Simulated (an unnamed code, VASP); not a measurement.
# BaHI: VASP beside the unnamed code

Contents of INCAR:

```
ALGO = Normal
EDIFF = 1E-7
ENCUT = 520
GGA = CA
ISIF = 2
ISMEAR = 0
LASPH = T
LCHARG = T
LELF = T
LREAL = F
LVHAR = T
LWAVE = F
NBANDS = 27
NELM = 100
PREC = Accurate
SIGMA = 0.01
```

Contents of KPOINTS:

```
k-points
0
Gamma
  4 4 3
```

File POSCAR:

```
BaHI
1.0
    4.8280000000      0.0000000000      0.0000000000
    0.0000000000      4.8280000000      0.0000000000
    0.0000000000      0.0000000000      7.8670000000
Ba H I
2 2 2
Direct
    0.0000000000      0.5000000000      0.1900000000
    0.5000000000      0.0000000000      0.8100000000
    0.0000000000      0.0062137531      0.0000000000
    0.5000000000      0.5000000000      0.0000000000
    0.0000000000      0.5000000000      0.6800000000
    0.5000000000      0.0000000000      0.3200000000
```

Input for the unnamed code:

```yaml
crystal:
  lattice:
    - [4.828, 0.0, 0.0]
    - [0.0, 4.828, 0.0]
    - [0.0, 0.0, 7.867]
  atoms:
    - { symbol: Ba, position: [0.0, 0.5, 0.19] }
    - { symbol: Ba, position: [0.5, 0.0, 0.81] }
    - { symbol: H, position: [0.0, 0.0062137531068765526, 0.0] }
    - { symbol: H, position: [0.5, 0.5, 0.0] }
    - { symbol: I, position: [0.0, 0.5, 0.68] }
    - { symbol: I, position: [0.5, 0.0, 0.32] }
kpoints:
  mp_grid:
    grid: [4, 4, 3]
    shift: [0.0, 0.0, 0.0]
hamiltonian:
  xc: lda
scf:
  occupations:
    method: fixed
output:
  polarization: {}
```

Alike in both runs: task single point; functional LDA; k mesh 4 × 4 × 3; no spin polarisation.

|  | VASP | unnamed code |
| --- | --- | --- |
| version | VASP 6.6.1 | unnamed code |
| potentials or method | VASP PAW LDA potentials, release 64 (Ba_sv, H, I) | plane waves, PAW |
| plane-wave cutoff (eV) | 520 | 420 |
| occupations | gaussian, width 0.01 eV | fixed |
| valence electrons in the cell | 36 | 56 |

```tsv
	VASP	unnamed code	unnamed code less VASP
gap on the k mesh at the Fermi level (eV)	2.41	2.43	+0.020
```

The two sets of potentials don't hold the same shells in valence.

Caveats: spin-orbit coupling is left out, which moves the levels of the heavy elements; an odd mesh through Γ misses points on the zone boundary, where band edges often lie.
